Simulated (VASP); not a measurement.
# ZrAu (P4/mmm) in VASP: further runs

ZrAu is run at these levels: PBEsol, LDA, BLYP; tasks: single point.

Everything below comes from runs of VASP 6.6.1. Logs are shortened: lines on timing, memory, paths and dates and some standing lists are left out, and cuts for length are marked.

## (1) The cell of the first run

It takes space group P4/mmm (No. 123, tetragonal). The conventional cell has a = 3.166 Å, b = 3.166 Å, c = 3.918 Å, α = 90.00°, β = 90.00°, γ = 90.00°. Within 4.0 Å of Zr (site symmetry 4/mmm) lie 8 Au at 2.97 Å and 6 Zr at 3.17 to 3.92 Å. Within 4.0 Å of Au (site symmetry 4/mmm) lie 8 Zr at 2.97 Å and 6 Au at 3.17 to 3.92 Å.

## (2) Single point, PBEsol

File INCAR:

```
SYSTEM = ZrAu
PREC = Accurate ; ENCUT = 520
EDIFF = 1E-6 ; ISMEAR = 1
SIGMA = 0.05 ; LREAL = .FALSE.
LASPH = .TRUE. ; NELM = 100
ALGO = Normal ; ISIF = 2
LWAVE = .FALSE. ; LCHARG = .FALSE.
GGA = PS ; NBANDS = 18
```

File KPOINTS:

```
Automatic mesh
0
G
  9 9 7
  0 0 0
```

File POSCAR:

```
ZrAu
1.0
    3.1656557200      0.0000000000      0.0000000000
    0.0000000000      3.1656557200      0.0000000000
    0.0000000000      0.0000000000      3.9175442800
Zr Au
1 1
Direct
    0.0000000000      0.0000000000      0.0000000000
    0.5000000000      0.5000000000      0.5000000000
```

Potentials or basis: VASP PAW PBE potentials, release 64 (Zr_sv, Au).

Launch:

```
cat potpaw_PBE.64/Zr_sv/POTCAR potpaw_PBE.64/Au/POTCAR > POTCAR
mpirun -np 1 vasp_std > vasp.out
```

OUTCAR:

```text
SYSTEM = ZrAu
   PREC = Accurate
   ENCUT = 520
   EDIFF = 1E-6
   ISMEAR = 1
   LREAL = .FALSE.
   LASPH = .TRUE.
   NELM = 100
   ISIF = 2
   GGA = PS

 ion  position               nearest neighbor table
   1  0.000  0.000  0.000-   2 2.97   2 2.97   2 2.97   2 2.97   2 2.97   2 2.97   2 2.97   2 2.97

   2  0.500  0.500  0.500-   1 2.97   1 2.97   1 2.97   1 2.97   1 2.97   1 2.97   1 2.97   1 2.97

  LATTYP: Found a simple tetragonal cell.
 ALAT       =     3.1656557200
 C/A-ratio  =     1.2375143182

  Lattice vectors:

 A1 = (   3.1656557200,   0.0000000000,   0.0000000000)
 A2 = (   0.0000000000,   3.1656557200,   0.0000000000)
 A3 = (   0.0000000000,   0.0000000000,   3.9175442800)

Analysis of symmetry for initial positions (statically):
=====================================================================
 Subroutine PRICEL returns:
 Original cell was already a primitive cell.

 Routine SETGRP: Setting up the symmetry group for a
 simple tetragonal supercell.

 Subroutine GETGRP returns: Found 16 space group operations
 (whereof 16 operations were pure point group operations)
 out of a pool of 16 trial point group operations.

The static configuration has the point symmetry D_4h.

Analysis of symmetry for dynamics (positions and initial velocities):
=====================================================================
 Subroutine PRICEL returns:
 Original cell was already a primitive cell.

 Routine SETGRP: Setting up the symmetry group for a
 simple tetragonal supercell.

 Subroutine GETGRP returns: Found 16 space group operations
 (whereof 16 operations were pure point group operations)
 out of a pool of 16 trial point group operations.

The dynamic configuration has the point symmetry D_4h.

 Subroutine INISYM returns: Found 16 space group operations
 (whereof 16 operations are pure point group operations),
 and found     1 'primitive' translations

----------------------------------------------------------------------------------------

                                     Primitive cell

  volume of cell :      39.2592

  direct lattice vectors                    reciprocal lattice vectors
     3.165655720  0.000000000  0.000000000     0.315890321  0.000000000  0.000000000
     0.000000000  3.165655720  0.000000000     0.000000000  0.315890321  0.000000000
     0.000000000  0.000000000  3.917544280     0.000000000  0.000000000  0.255261952

  length of vectors
     3.165655720  3.165655720  3.917544280     0.315890321  0.315890321  0.255261952

  position of ions in fractional coordinates (direct lattice)
     0.000000000  0.000000000  0.000000000
     0.500000000  0.500000000  0.500000000

  ion indices of the primitive-cell ions
   primitive index   ion index
                 1           1
                 2           2

----------------------------------------------------------------------------------------

 KPOINTS: Automatic mesh

Automatic generation of k-mesh.
 Grid dimensions read from file:
 generate k-points for:    9    9    7

 Generating k-lattice:

  Cartesian coordinates                     Fractional coordinates (reciprocal lattice)
     0.035098925  0.000000000  0.000000000     0.111111111  0.000000000  0.000000000
     0.000000000  0.035098925  0.000000000     0.000000000  0.111111111  0.000000000
     0.000000000  0.000000000  0.036465993     0.000000000  0.000000000  0.142857143

  Length of vectors
     0.035098925  0.035098925  0.036465993

  Shift w.r.t. Gamma in fractional coordinates (k-lattice)
     0.000000000  0.000000000  0.000000000

 Subroutine IBZKPT returns following result:
 ===========================================

 Found     60 irreducible k-points:

 Following reciprocal coordinates:
            Coordinates               Weight
  0.000000  0.000000  0.000000      1.000000
  0.111111  0.000000  0.000000      4.000000
  0.222222  0.000000  0.000000      4.000000
  0.333333  0.000000  0.000000      4.000000
  0.444444  0.000000  0.000000      4.000000
  0.111111  0.111111  0.000000      4.000000
[... 16 lines left out ...]
  0.333333  0.111111  0.142857     16.000000
  0.444444  0.111111  0.142857     16.000000
 [... further k-points ...]
   k-points           NKPTS =     60   k-points in BZ     NKDIM =     60   number of bands    NBANDS=     18
   number of dos      NEDOS =    301   number of ions     NIONS =      2
   total plane-waves  NPLWV =  17280
   dimension x,y,z NGX =    24 NGY =   24 NGZ =   30
   dimension x,y,z NGXF=    48 NGYF=   48 NGZF=   60
   ions per type =               1   1
   NGX,Y,Z   is equivalent  to a cutoff of  12.60, 12.60, 12.73 a.u.
   NGXF,Y,Z  is equivalent  to a cutoff of  25.21, 25.21, 25.46 a.u.
 SYSTEM =  ZrAu
   PREC   = accura    normal or accurate (medium, high low for compatibility)
   ISTART =      0    job   : 0-new  1-cont  2-samecut
   ICHARG =      2    charge: 1-file 2-atom 10-const
   ISPIN  =      1    spin polarized calculation?
   LNONCOLLINEAR =      F non collinear calculations
   LSORBIT =      F    spin-orbit coupling
   LASPH  =      T    aspherical Exc in radial PAW
   ENCUT  =  520.0 eV  38.22 Ry    6.18 a.u.   5.89  5.89  7.28*2*pi/ulx,y,z
   NELM   =    100;   NELMIN=  2; NELMDL= -5     # of ELM steps
   EDIFF  = 0.1E-05   stopping-criterion for ELM
   LREAL  =      F    real-space projection
   EDIFFG = 0.1E-04   stopping-criterion for IOM
   NSW    =      0    number of steps for IOM
   IBRION =     -1    ionic relax: 0-MD 1-quasi-New 2-CG
   NFREE  =      0    steps in history (QN), initial steepest desc. (CG)
   ISIF   =      2    stress and relaxation
   ISYM   =      2    0-nonsym 1-usesym 2-fastsym
   POTIM  = 0.5000    time-step for ionic-motion
   TEBEG  =    0.0;   TEEND  =   0.0 temperature during run
   PSTRESS=    0.0 pullay stress
   NELECT =      23.0000    total number of electrons
   NUPDOWN=      -1.0000    fix difference up-down
   EMIN   =  10.00;   EMAX   =-10.00  energy-range for DOS
   EFERMI =   0.00;   METHOD = LEGACY
   ISMEAR =     1;   SIGMA  =   0.05  broadening in eV -4-tet -1-fermi 0-gaus
   EFERMI_NEDOS =   21; number of points for ismear=-14 and -15
   IALGO  =     38    algorithm
   IMIX   =      4    mixing-type and parameters
     AMIX     =   0.40;   BMIX     =  1.00
     AMIX_MAG =   1.60;   BMIX_MAG =  1.00
  volume/ion in A,a.u.               =      19.63       132.47
  Fermi-wavevector in a.u.,A,eV,Ry     =   1.369842  2.588625 25.530870  1.876466
  Thomas-Fermi vector in A             =   2.495681
   LORBIT       =      0    0 simple, 1 ext, 2 COOP (PROOUT), +10 PAW based schemes
   GGA     = PS    functional components
   LHFCALC =     F    Hartree Fock is set to
   AEXX    =    0.0000 exact exchange contribution
   IVDW    =     0    specifies the selected vdW correction
   LEPSILON=     F    determine dielectric tensor
   LRPA    =     F    only Hartree local field effects (RPA)
 non-spin polarized calculation
 Methfessel and Paxton  Order N= 1 SIGMA  =   0.05
  energy-cutoff  :      520.00
  volume of cell :       39.26
 maximum number of plane-waves:      1074
 NGX is ok and might be reduce to    24
   NGX = 11   NGY = 11   NGZ = 15

 number of electron      23.0000003 magnetization

 Free energy of the ion-electron system (eV)
  ---------------------------------------------------
  ext. energy  EPLUGINS =         0.00000000
  ---------------------------------------------------
  free energy    TOTEN  =       -14.05017730 eV

  energy without entropy =      -14.04988953  energy(sigma->0) =      -14.05008138

 E-fermi :   9.6486     XC(G=0): -12.0664

 val. band max:        9.6448099084   @ k =   0.0000   0.0000   0.1429
 cond. band min:       9.6526302479   @ k =   0.1111   0.0000   0.1429
 fundamental gap:      0.0078203395
 Fermi energy:         9.6486226685

 k-point     1 :       0.0000    0.0000    0.0000
  band No.  band energies     occupation
      1     -39.3862      2.00000
      2     -17.4983      2.00000
      3     -17.1097      2.00000
      4     -17.1097      2.00000
      5       1.3885      2.00000
      6       3.4848      2.00000
[... 10 lines left out ...]
     17      17.7770      0.00000
     18      17.7770      0.00000

 k-point     2 :       0.1111    0.0000    0.0000
  band No.  band energies     occupation
      1     -39.3797      2.00000
      2     -17.4921      2.00000
      3     -17.1831      2.00000
      4     -17.1039      2.00000
      5       1.6420      2.00000
      6       3.5725      2.00000
[... 10 lines left out ...]
     17      16.5288      0.00000
     18      18.5401      0.00000

 k-point     3 :       0.2222    0.0000    0.0000
  band No.  band energies     occupation
      1     -39.3632      2.00000
      2     -17.4762      2.00000
      3     -17.3650      2.00000
      4     -17.0893      2.00000
      5       2.3411      2.00000
      6       3.7874      2.00000
[... 10 lines left out ...]
     17      16.7947      0.00000
     18      20.2150      0.00000

 k-point     4 :       0.3333    0.0000    0.0000
  band No.  band energies     occupation
      1     -39.3443      2.00000
      2     -17.5654      2.00000
      3     -17.4580      2.00000
      4     -17.0725      2.00000
      5       3.2187      2.00000
      6       4.1159      2.00000
[... 375 lines left out ...]
      4     -17.1591      2.00000
      5       2.7403      2.00000
      6       4.0035      2.00000
[... 10 lines left out ...]
     17      16.0765      0.00000
     18      19.2459      0.00000

 k-point    23 :       0.3333    0.1111    0.1429
  band No.  band energies     occupation
      1     -39.3375      2.00000
      2     -17.5524      2.00000
      3     -17.4638      2.00000
      4     -17.1403      2.00000
      5       3.4207      2.00000
      6       4.2117      2.00000
[... 10 lines left out ...]
     17      17.1396      0.00000
     18      20.7579      0.00000

 k-point    24 :       0.4444    0.1111    0.1429
  band No.  band energies     occupation
      1     -39.3253      2.00000
      2     -17.6776      2.00000
      3     -17.4502      2.00000
      4     -17.1280      2.00000
      5       3.8117      2.00000
      6       4.1908      2.00000
[... 10 lines left out ...]
     17      17.9143      0.00000
     18      20.3024      0.00000

 [... further k-points ...]

------------------------ aborting loop because EDIFF is reached ----------------------------------------

  FORCE on cell =-STRESS in cart. coord.  units (eV):
  Direction    XX          YY          ZZ          XY          YZ          ZX
  --------------------------------------------------------------------------------------
  -------------------------------------------------------------------------------------
  Total       -1.4172895     -1.4172895     -0.3221993      0.0000000      0.0000000      0.0000000
  in kB      -57.8399457    -57.8399457    -13.1490339      0.0000000      0.0000000      0.0000000
  external PRESSURE =     -42.9429751 kB  Pullay stress =       0.0000000 kB

 VOLUME and BASIS-vectors are now :
 -----------------------------------------------------------------------------
  energy-cutoff  :      520.00
  volume of cell :       39.26
      direct lattice vectors                 reciprocal lattice vectors
     3.165655720  0.000000000  0.000000000     0.315890321  0.000000000  0.000000000
     0.000000000  3.165655720  0.000000000     0.000000000  0.315890321  0.000000000
     0.000000000  0.000000000  3.917544280     0.000000000  0.000000000  0.255261952

 POSITION                                       TOTAL-FORCE (eV/Angst)
 -----------------------------------------------------------------------------------
      0.00000      0.00000      0.00000         0.000000      0.000000      0.000000
      1.58283      1.58283      1.95877         0.000000      0.000000      0.000000
 -----------------------------------------------------------------------------------
    total drift:                                0.000000      0.000000     -0.000000

  FREE ENERGIE OF THE ION-ELECTRON SYSTEM (eV)
  ---------------------------------------------------
  free  energy   TOTEN  =       -14.0501772991 eV

  energy  without entropy=      -14.0498895316  energy(sigma->0) =      -14.05008138
```

Run time: 13 s. Hardware: 1 thread of Intel Xeon 8481C, shared host; peak memory 0.18 GiB.

What came out:

| Property | Result |
| --- | --- |
| Free energy | -14.0502 eV |
| Pressure | -4.3 GPa |
| Band gap on the k mesh | zero (an odd number of electrons rules out a gap without spin polarisation) |

Levels at points of the mesh, in eV from the Fermi level:
```csv
k point,band 7,band 8,band 9,band 10,band 11,band 12,band 13,band 14,band 15,band 16
"(0.00, 0.00, 0.00)",-6.13,-4.59,-4.59,-3.95,-0.45,0.47,3.27,3.65,3.65,4.18
```

Caveat: the cell stands under tension; the PAW data sets were made with another functional, which shifts forces and pressure a little; spin-orbit coupling is left out, which moves the levels of the heavy elements.

## (3) Single point, LDA

File INCAR:

```
PREC     = Accurate       # precision mode
ENCUT    = 520            # plane-wave cutoff, eV
EDIFF    = 1E-7           # SCF threshold, eV
ISMEAR   = 1              # smearing method
SIGMA    = 0.05           # smearing width, eV
LREAL    = False          # projectors in reciprocal space
LASPH    = True           # aspherical terms in the spheres
NELM     = 80             # most SCF steps
ALGO     = Normal         # electronic algorithm
ISIF     = 2              # what is computed and relaxed
LWAVE    = False          # write WAVECAR
LCHARG   = False          # write CHGCAR
GGA      = CA             # functional
NBANDS   = 18             # bands
```

File KPOINTS:

```
Automatic mesh
0
Gamma
  9 9 7
```

POSCAR is that of step 2.

Potentials or basis: VASP PAW LDA potentials, release 64 (Zr_sv, Au).

Launch:

```
cat potpaw_LDA.64/Zr_sv/POTCAR potpaw_LDA.64/Au/POTCAR > POTCAR
mpirun -np 1 vasp_std > vasp.out
```

Run time: 21 s. Hardware: 1 thread of Intel Xeon 8481C, shared host; peak memory 0.16 GiB.

It converged, with:

- Free energy: -14.7779 eV
- Pressure: -7.4 GPa
- Band gap on the k mesh: zero (an odd number of electrons rules out a gap without spin polarisation)

Stress tensor (GPa, compression positive):
```
-8.85  0.00  0.00
 0.00 -8.85  0.00
 0.00  0.00 -4.47
```

Levels at points of the mesh, in eV from the Fermi level:
```csv
k point,band 7,band 8,band 9,band 10,band 11,band 12,band 13,band 14,band 15,band 16
"(0.00, 0.00, 0.00)",-6.15,-4.61,-4.61,-3.97,-0.45,0.46,3.30,3.62,3.62,4.15
```

Caveat: the cell stands under tension; spin-orbit coupling is left out, which moves the levels of the heavy elements.

## (4) Single point, BLYP

File INCAR:

```
PREC = Accurate ; ENCUT = 520
EDIFF = 1E-7 ; ISMEAR = 1
SIGMA = 0.05 ; LREAL = False
LASPH = True ; NELM = 100
ALGO = Normal ; ISIF = 2
LWAVE = False ; LCHARG = True
GGA = B5 ; ALDAX = 1.0
AGGAX = 1.0 ; AGGAC = 1.0
ALDAC = 0.0 ; LELF = True
LVHAR = True ; NBANDS = 18
```

KPOINTS is that of step 3.

POSCAR is that of step 3.

Potentials or basis: VASP PAW PBE potentials, release 64 (Zr_sv, Au).

Launch:

```
cat potpaw_PBE.64/Zr_sv/POTCAR potpaw_PBE.64/Au/POTCAR > POTCAR
mpirun -np 1 vasp_std > vasp.out
```

Run time: 29 s. Hardware: 1 thread of Intel Xeon 8481C, shared host; peak memory 0.18 GiB.

Results (log left out):

```
Free energy            : -10.7465 eV
Pressure               : 8.8 GPa
Band gap on the k mesh : zero (an odd number of electrons rules out a gap without spin polarisation)
```

Stress tensor (GPa, compression positive):
```
 7.38  0.00  0.00
 0.00  7.38  0.00
 0.00  0.00 11.64
```

Levels at points of the mesh, in eV from the Fermi level:
| k point | band 7 | band 8 | band 9 | band 10 | band 11 | band 12 | band 13 | band 14 | band 15 | band 16 |
| --- | --- | --- | --- | --- | --- | --- | --- | --- | --- | --- |
| (0.00, 0.00, 0.00) | -6.19 | -4.68 | -4.68 | -4.05 | -0.50 | 0.45 | 3.39 | 3.50 | 3.50 | 4.04 |

Caveat: the cell stands under pressure; the PAW data sets were made with another functional, which shifts forces and pressure a little; spin-orbit coupling is left out, which moves the levels of the heavy elements.

## (5) The runs side by side

| level | potentials or basis | gap on the mesh (eV) | pressure (GPa) |
| --- | --- | --- | --- |
| PBEsol | VASP PAW PBE potentials, release 64 (Zr_sv, Au) | none | -4.3 |
| LDA | VASP PAW LDA potentials, release 64 (Zr_sv, Au) | none | -7.4 |
| BLYP | VASP PAW PBE potentials, release 64 (Zr_sv, Au) | none | 8.8 |

Alike in all rows: task single point; no spin polarisation; cell as given; k mesh 9 × 9 × 7; cutoff (eV) 520; smearing methfessel-paxton 0.05 eV.

Caveats: spin-orbit coupling is left out, which moves the levels of the heavy elements; the cell stands under tension (at least some runs); the PAW data sets were made with another functional, which shifts forces and pressure a little (at least some runs); the cell stands under pressure (at least some runs).

Total energies depend on the potentials used, so only differences within one code and one set of settings carry meaning.
